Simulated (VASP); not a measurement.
# ZrTi: equation of state with PBE

ZrTi:

```xyz
2
Lattice="3.1119 0.0000 0.0000 0.0000 3.1119 0.0000 0.0000 0.0000 4.1978" Properties=species:S:1:pos:R:3 pbc="T T T"
Zr    1.5560    1.5560    2.0989
Ti    0.0000    0.0000    0.0000
```

The cell comes from a database or a generator and needn't be the stable form of this composition.

```
Program             : VASP 6.6.1
Task                : equation of state
Functional          : PBE
Potentials or basis : VASP PAW PBE potentials, release 64 (Zr_sv, Ti_sv)
Cutoff              : 520 eV
k mesh              : 9 × 9 × 6
Occupations         : fermi-dirac, width 0.05 eV
Spin                : no spin polarisation
```

- Equilibrium volume: 20.32 Å³/atom
- Bulk modulus at fixed shape and positions: 96 GPa
- Pressure derivative of the bulk modulus: 3.4

Energy against volume, from the lowest point:
| volume (Å³/atom) | energy (meV/atom) |
| --- | --- |
| 19.106 | 23.67 |
| 19.513 | 10.16 |
| 19.919 | 2.43 |
| 20.326 | 0.00 |
| 20.732 | 2.43 |
| 21.139 | 9.31 |
| 21.545 | 20.28 |

All runs of the series together: 3.4 min on 1 thread of Intel(R) Xeon(R) Platinum 8488C (Sapphire Rapids), with other jobs on the host.

Caveat: the cell was scaled at fixed shape and fractional positions, which overstates the stiffness of a crystal with free parameters, most of all of layers and chains.
